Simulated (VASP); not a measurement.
# Rb2PdC2 (P-3m1) in VASP: single point with r2SCAN

Aim: the single point of Rb2PdC2 with r2SCAN.

Program: VASP 6.6.1. These are calculated values, not measurements. Logs are shortened: lines on timing, memory, paths and dates and some standing lists are left out, and cuts for length are marked.

## Step 1: The crystal as given

It takes space group P-3m1 (No. 164, trigonal). Conventional cell: a = 5.442 Å, b = 5.442 Å, c = 5.371 Å, α = 90.00°, β = 90.00°, γ = 120.00°. C (site symmetry 3m) has 1 C at 1.28 Å as nearest neighbours. Around Rb (site symmetry 3m) lie 6 C at 3.19 to 3.64 Å and 3 Pd at 3.48 Å. Around Pd (site symmetry -3m) lie 2 C at 2.05 Å.

## Step 2: Single point, r2SCAN

File POSCAR:

```
Rb2PdC2
1.0
    5.4418332600      0.0000000000      0.0000000000
   -2.7209166300      4.7127651200      0.0000000000
    0.0000000000      0.0000000000      5.3714502800
C Rb Pd
2 2 1
Direct
    0.0000000000      0.0000000000      0.3809000000
    0.0000000000      0.0000000000      0.6191000000
    0.3333000000      0.6667000000      0.2775000000
    0.6667000000      0.3333000000      0.7225000000
    0.0000000000      0.0000000000      0.0000000000
```

File INCAR.step1:

```
ALGO = Normal
EDIFF = 1E-4
ENCUT = 520
GGA = PE
ISMEAR = -5
LASPH = T
LCHARG = F
LREAL = F
LWAVE = T
NBANDS = 26
NELM = 100
PREC = Accurate
SIGMA = 0.1
```

File INCAR.step2:

```
ALGO = Normal
EDIFF = 1E-7
ENCUT = 520
ISIF = 2
ISMEAR = -5
ISTART = 1
LASPH = T
LCHARG = F
LMIXTAU = T
LREAL = F
LWAVE = F
METAGGA = R2SCAN
NBANDS = 26
NELM = 100
PREC = Accurate
SIGMA = 0.1
```

File KPOINTS:

```
k-points
0
Gamma
  6 6 5
```

Potentials or basis: VASP PAW PBE potentials, release 64 (C, Rb_sv, Pd).

Started as:

```bash
cat potpaw_PBE.64/C/POTCAR potpaw_PBE.64/Rb_sv/POTCAR potpaw_PBE.64/Pd/POTCAR > POTCAR
cp INCAR.step1 INCAR
mpirun -np 1 vasp_std > vasp.out
cp INCAR.step2 INCAR
mpirun -np 1 vasp_std > vasp.out
```

OUTCAR:

```text
EDIFF = 1E-7
   ENCUT = 520
   ISIF = 2
   ISMEAR = -5
   ISTART = 1
   LASPH = T
   LREAL = F
   METAGGA = R2SCAN
   NELM = 100
   PREC = Accurate

 ion  position               nearest neighbor table
   1  0.000  0.000  0.381-   2 1.28   5 2.05   3 3.19   3 3.19   3 3.19   4 3.64   4 3.64   4 3.64

   2  0.000  0.000  0.619-   1 1.28   5 2.05   4 3.19   4 3.19   4 3.19   3 3.64   3 3.64   3 3.64

   3  0.333  0.667  0.278-   1 3.19   1 3.19   1 3.19   5 3.48   5 3.48   5 3.48   2 3.64   2 3.64
                             2 3.64   4 3.95   4 3.95   4 3.95   4 4.33   4 4.33   4 4.33
   4  0.667  0.333  0.722-   2 3.19   2 3.19   2 3.19   5 3.48   5 3.48   5 3.48   1 3.64   1 3.64
                             1 3.64   3 3.95   3 3.95   3 3.95   3 4.33   3 4.33   3 4.33
   5  0.000  0.000  0.000-   1 2.05   2 2.05   3 3.48   4 3.48   3 3.48   4 3.48   4 3.48   3 3.48

  LATTYP: Found a hexagonal cell.
 ALAT       =     5.4418332600
 C/A-ratio  =     0.9870663108

  Lattice vectors:

 A1 = (   5.4418332600,   0.0000000000,   0.0000000000)
 A2 = (  -2.7209166300,   4.7127651200,   0.0000000000)
 A3 = (   0.0000000000,   0.0000000000,   5.3714502800)

Analysis of symmetry for initial positions (statically):
=====================================================================
 Subroutine PRICEL returns:
 Original cell was already a primitive cell.

 Routine SETGRP: Setting up the symmetry group for a
 hexagonal supercell.

 Subroutine GETGRP returns: Found  4 space group operations
 (whereof  4 operations were pure point group operations)
 out of a pool of 24 trial point group operations.

The static configuration has the point symmetry C_2h.

Analysis of symmetry for dynamics (positions and initial velocities):
=====================================================================
 Subroutine PRICEL returns:
 Original cell was already a primitive cell.

 Routine SETGRP: Setting up the symmetry group for a
 hexagonal supercell.

 Subroutine GETGRP returns: Found  4 space group operations
 (whereof  4 operations were pure point group operations)
 out of a pool of 24 trial point group operations.

The dynamic configuration has the point symmetry C_2h.

 Subroutine INISYM returns: Found  4 space group operations
 (whereof  4 operations are pure point group operations),
 and found     1 'primitive' translations

----------------------------------------------------------------------------------------

                                     Primitive cell

  volume of cell :     137.7567

  direct lattice vectors                    reciprocal lattice vectors
     5.441833260  0.000000000  0.000000000     0.183761602  0.106094827  0.000000000
    -2.720916630  4.712765120  0.000000000     0.000000000  0.212189654  0.000000000
     0.000000000  0.000000000  5.371450280     0.000000000  0.000000000  0.186169460

  length of vectors
     5.441833260  5.441832631  5.371450280     0.212189629  0.212189654  0.186169460

  position of ions in fractional coordinates (direct lattice)
     0.000000000  0.000000000  0.380900000
     0.000000000  0.000000000  0.619100000
     0.333300000  0.666700000  0.277500000
     0.666700000  0.333300000  0.722500000
     0.000000000  0.000000000  0.000000000

  ion indices of the primitive-cell ions
   primitive index   ion index
                 1           1
                 2           2
                 3           3
                 4           4
                 5           5

----------------------------------------------------------------------------------------

 KPOINTS: k-points

Automatic generation of k-mesh.
 Grid dimensions read from file:
 generate k-points for:    6    6    5

 Generating k-lattice:

  Cartesian coordinates                     Fractional coordinates (reciprocal lattice)
     0.030626934  0.017682471  0.000000000     0.166666667  0.000000000  0.000000000
     0.000000000  0.035364942  0.000000000     0.000000000  0.166666667  0.000000000
     0.000000000  0.000000000  0.037233892     0.000000000  0.000000000  0.200000000

  Length of vectors
     0.035364938  0.035364942  0.037233892

  Shift w.r.t. Gamma in fractional coordinates (k-lattice)
     0.000000000  0.000000000  0.000000000

 TETIRR: Found    273 inequivalent tetrahedra from     1080

 Subroutine IBZKPT returns following result:
 ===========================================

 Found     55 irreducible k-points:

 Following reciprocal coordinates:
            Coordinates               Weight
  0.000000  0.000000  0.000000      1.000000
  0.166667  0.000000  0.000000      4.000000
 -0.166667  0.166667  0.000000      2.000000
  0.333333 -0.000000  0.000000      4.000000
 -0.333333  0.333333  0.000000      2.000000
  0.500000  0.000000  0.000000      2.000000
[... 16 lines left out ...]
  0.500000  0.000000  0.200000      4.000000
  0.500000  0.500000  0.200000      2.000000
 [... further k-points ...]
   k-points           NKPTS =     55   k-points in BZ     NKDIM =     55   number of bands    NBANDS=     26
   number of dos      NEDOS =    301   number of ions     NIONS =      5
   total plane-waves  NPLWV =  64000
   dimension x,y,z NGX =    40 NGY =   40 NGZ =   40
   dimension x,y,z NGXF=    80 NGYF=   80 NGZF=   80
   ions per type =               2   2   1
   NGX,Y,Z   is equivalent  to a cutoff of  12.22, 12.22, 12.38 a.u.
   NGXF,Y,Z  is equivalent  to a cutoff of  24.44, 24.44, 24.76 a.u.
 SYSTEM =  unknown system
   PREC   = accura    normal or accurate (medium, high low for compatibility)
   ISTART =      1    job   : 0-new  1-cont  2-samecut
   ICHARG =      0    charge: 1-file 2-atom 10-const
   ISPIN  =      1    spin polarized calculation?
   LNONCOLLINEAR =      F non collinear calculations
   LSORBIT =      F    spin-orbit coupling
   LASPH  =      T    aspherical Exc in radial PAW
   ENCUT  =  520.0 eV  38.22 Ry    6.18 a.u.  10.12 10.12  9.99*2*pi/ulx,y,z
   NELM   =    100;   NELMIN=  2; NELMDL=  0     # of ELM steps
   EDIFF  = 0.1E-06   stopping-criterion for ELM
   LREAL  =      F    real-space projection
   EDIFFG = 0.1E-05   stopping-criterion for IOM
   NSW    =      0    number of steps for IOM
   IBRION =     -1    ionic relax: 0-MD 1-quasi-New 2-CG
   NFREE  =      0    steps in history (QN), initial steepest desc. (CG)
   ISIF   =      2    stress and relaxation
   ISYM   =      2    0-nonsym 1-usesym 2-fastsym
   POTIM  = 0.5000    time-step for ionic-motion
   TEBEG  =    0.0;   TEEND  =   0.0 temperature during run
   PSTRESS=    0.0 pullay stress
   NELECT =      36.0000    total number of electrons
   NUPDOWN=      -1.0000    fix difference up-down
   EMIN   =  10.00;   EMAX   =-10.00  energy-range for DOS
   EFERMI =   0.00;   METHOD = LEGACY
   ISMEAR =    -5;   SIGMA  =   0.10  broadening in eV -4-tet -1-fermi 0-gaus
   EFERMI_NEDOS =   21; number of points for ismear=-14 and -15
   IALGO  =     38    algorithm
   IMIX   =      4    mixing-type and parameters
     AMIX     =   0.40;   BMIX     =  1.00
     AMIX_MAG =   1.60;   BMIX_MAG =  1.00
  volume/ion in A,a.u.               =      27.55       185.93
  Fermi-wavevector in a.u.,A,eV,Ry     =   1.046658  1.977897 14.905087  1.095493
  Thomas-Fermi vector in A             =   2.181505
   LORBIT       =      0    0 simple, 1 ext, 2 COOP (PROOUT), +10 PAW based schemes
   METAGGA = R2SCAN    functional components
   LHFCALC =     F    Hartree Fock is set to
   AEXX    =    0.0000 exact exchange contribution
   IVDW    =     0    specifies the selected vdW correction
   LEPSILON=     F    determine dielectric tensor
   LRPA    =     F    only Hartree local field effects (RPA)
 non-spin polarized calculation
 Fermi weights with tetrahedron method with Bloechl corrections
  energy-cutoff  :      520.00
  volume of cell :      137.76
 maximum number of plane-waves:      3769
   NGX = 21   NGY = 21   NGZ = 19

 number of electron      36.0000000 magnetization

 Free energy of the ion-electron system (eV)
  ---------------------------------------------------
  ext. energy  EPLUGINS =         0.00000000
  ---------------------------------------------------
  free energy    TOTEN  =       -70.86237792 eV

  energy without entropy =      -70.86237792  energy(sigma->0) =      -70.86237792

 E-fermi :   0.8487     XC(G=0):  -8.4031

 val. band max:        0.8425836819   @ k =   0.5000   0.5000   0.4000
 cond. band min:       2.9285669783   @ k =   0.5000   0.0000   0.4000
 fundamental gap:      2.0859832964
 Fermi energy:         0.8486660957

 k-point     1 :       0.0000    0.0000    0.0000
  band No.  band energies     occupation
      1     -26.9413      2.00000
      2     -26.8772      2.00000
      3     -12.8103      2.00000
      4     -10.7093      2.00000
      5     -10.5596      2.00000
      6     -10.5593      2.00000
[... 18 lines left out ...]
     25       7.3570      0.00000
     26       7.3583      0.00000

 k-point     2 :       0.1667    0.0000    0.0000
  band No.  band energies     occupation
      1     -26.9372      2.00000
      2     -26.8807      2.00000
      3     -12.8292      2.00000
      4     -10.6982      2.00000
      5     -10.5778      2.00000
      6     -10.5667      2.00000
[... 18 lines left out ...]
     25       7.3939      0.00000
     26       7.8233      0.00000

 k-point     3 :      -0.1667    0.1667    0.0000
  band No.  band energies     occupation
      1     -26.9372      2.00000
      2     -26.8807      2.00000
      3     -12.8292      2.00000
      4     -10.6982      2.00000
      5     -10.5780      2.00000
      6     -10.5665      2.00000
[... 18 lines left out ...]
     25       7.3939      0.00000
     26       7.8232      0.00000

 k-point     4 :       0.3333   -0.0000    0.0000
  band No.  band energies     occupation
      1     -26.9266      2.00000
      2     -26.8899      2.00000
      3     -12.8679      2.00000
      4     -10.6707      2.00000
      5     -10.6096      2.00000
      6     -10.5442      2.00000
[... 18 lines left out ...]
     25       7.4649      0.00000
     26       7.8742      0.00000
[... 496 lines left out ...]
      1     -26.9240      2.00000
      2     -26.8922      2.00000
      3     -12.8313      2.00000
      4     -10.7234      2.00000
      5     -10.5923      2.00000
      6     -10.5437      2.00000
[... 18 lines left out ...]
     25       7.6376      0.00000
     26       7.6737      0.00000

 k-point    23 :       0.5000    0.0000    0.2000
  band No.  band energies     occupation
      1     -26.9168      2.00000
      2     -26.8987      2.00000
      3     -12.8505      2.00000
      4     -10.6885      2.00000
      5     -10.6026      2.00000
      6     -10.5919      2.00000
[... 18 lines left out ...]
     25       7.5704      0.00000
     26       7.8530      0.00000

 k-point    24 :       0.5000    0.5000    0.2000
  band No.  band energies     occupation
      1     -26.9168      2.00000
      2     -26.8987      2.00000
      3     -12.8506      2.00000
      4     -10.6886      2.00000
      5     -10.6027      2.00000
      6     -10.5917      2.00000
[... 18 lines left out ...]
     25       7.5708      0.00000
     26       7.8531      0.00000

 [... further k-points ...]
[... 5 lines left out ...]
  --------------------------------------------------------------------------------------
  -------------------------------------------------------------------------------------
  Total       -0.5425050     -0.5430740     -4.2300895     -0.0004929     -0.0000226      0.0000392
  in kB       -6.3095982     -6.3162163    -49.1980116     -0.0057332     -0.0002632      0.0004561
  external PRESSURE =     -20.6079420 kB  Pullay stress =       0.0000000 kB

 VOLUME and BASIS-vectors are now :
 -----------------------------------------------------------------------------
  energy-cutoff  :      520.00
  volume of cell :      137.76
      direct lattice vectors                 reciprocal lattice vectors
     5.441833260  0.000000000  0.000000000     0.183761602  0.106094827  0.000000000
    -2.720916630  4.712765120  0.000000000     0.000000000  0.212189654  0.000000000
     0.000000000  0.000000000  5.371450280     0.000000000  0.000000000  0.186169460

 POSITION                                       TOTAL-FORCE (eV/Angst)
 -----------------------------------------------------------------------------------
      0.00000      0.00000      2.04599        -0.000253      0.000146      0.552753
      0.00000      0.00000      3.32546         0.000253     -0.000146     -0.552753
     -0.00027      3.14200      1.49058         0.000595     -0.000344      0.020935
      2.72119      1.57076      3.88087        -0.000595      0.000344     -0.020935
      0.00000      0.00000      0.00000        -0.000000      0.000000      0.000000
 -----------------------------------------------------------------------------------
    total drift:                                0.000000      0.000000      0.000000

  FREE ENERGIE OF THE ION-ELECTRON SYSTEM (eV)
  ---------------------------------------------------
  free  energy   TOTEN  =       -70.8623779225 eV

  energy  without entropy=      -70.8623779225  energy(sigma->0) =      -70.86237792
```

Run time: 6.8 min. Hardware: 1 thread of AMD EPYC 9R45 (Zen 5), shared host; peak memory 0.36 GiB.

Results:

```yaml
Free_energy: -70.8624 eV
Pressure: -2.1 GPa
Largest_force: 0.553 eV/Å
Band_gap_on_the_k_mesh: 2.09 eV, direct
```

Forces on the atoms (eV/Å):
```
C    0.000  0.000  0.553
C    0.000  0.000 -0.553
Rb   0.001  0.000  0.021
Rb  -0.001  0.000 -0.021
Pd   0.000  0.000  0.000
```

Stress tensor (GPa, compression positive):
```
-0.63  0.00  0.00
 0.00 -0.63  0.00
 0.00  0.00 -4.92
```

Levels at points of the mesh, in eV from the valence-band top:
| k point | band 16 | band 17 | band 18 | band 19 | band 20 | band 21 |
| --- | --- | --- | --- | --- | --- | --- |
| (0.00, 0.00, 0.00) | -1.13 | -0.94 | -0.94 | 3.98 | 4.08 | 5.41 |
| (0.50, 0.00, 0.00) | -1.01 | -0.90 | -0.34 | 2.69 | 3.56 | 4.70 |
| (0.50, 0.50, 0.00) | -1.01 | -0.90 | -0.34 | 2.69 | 3.56 | 4.70 |

Caveat: the PAW data sets were made with another functional, which shifts forces and pressure a little; an odd mesh through Γ misses points on the zone boundary, where band edges often lie.
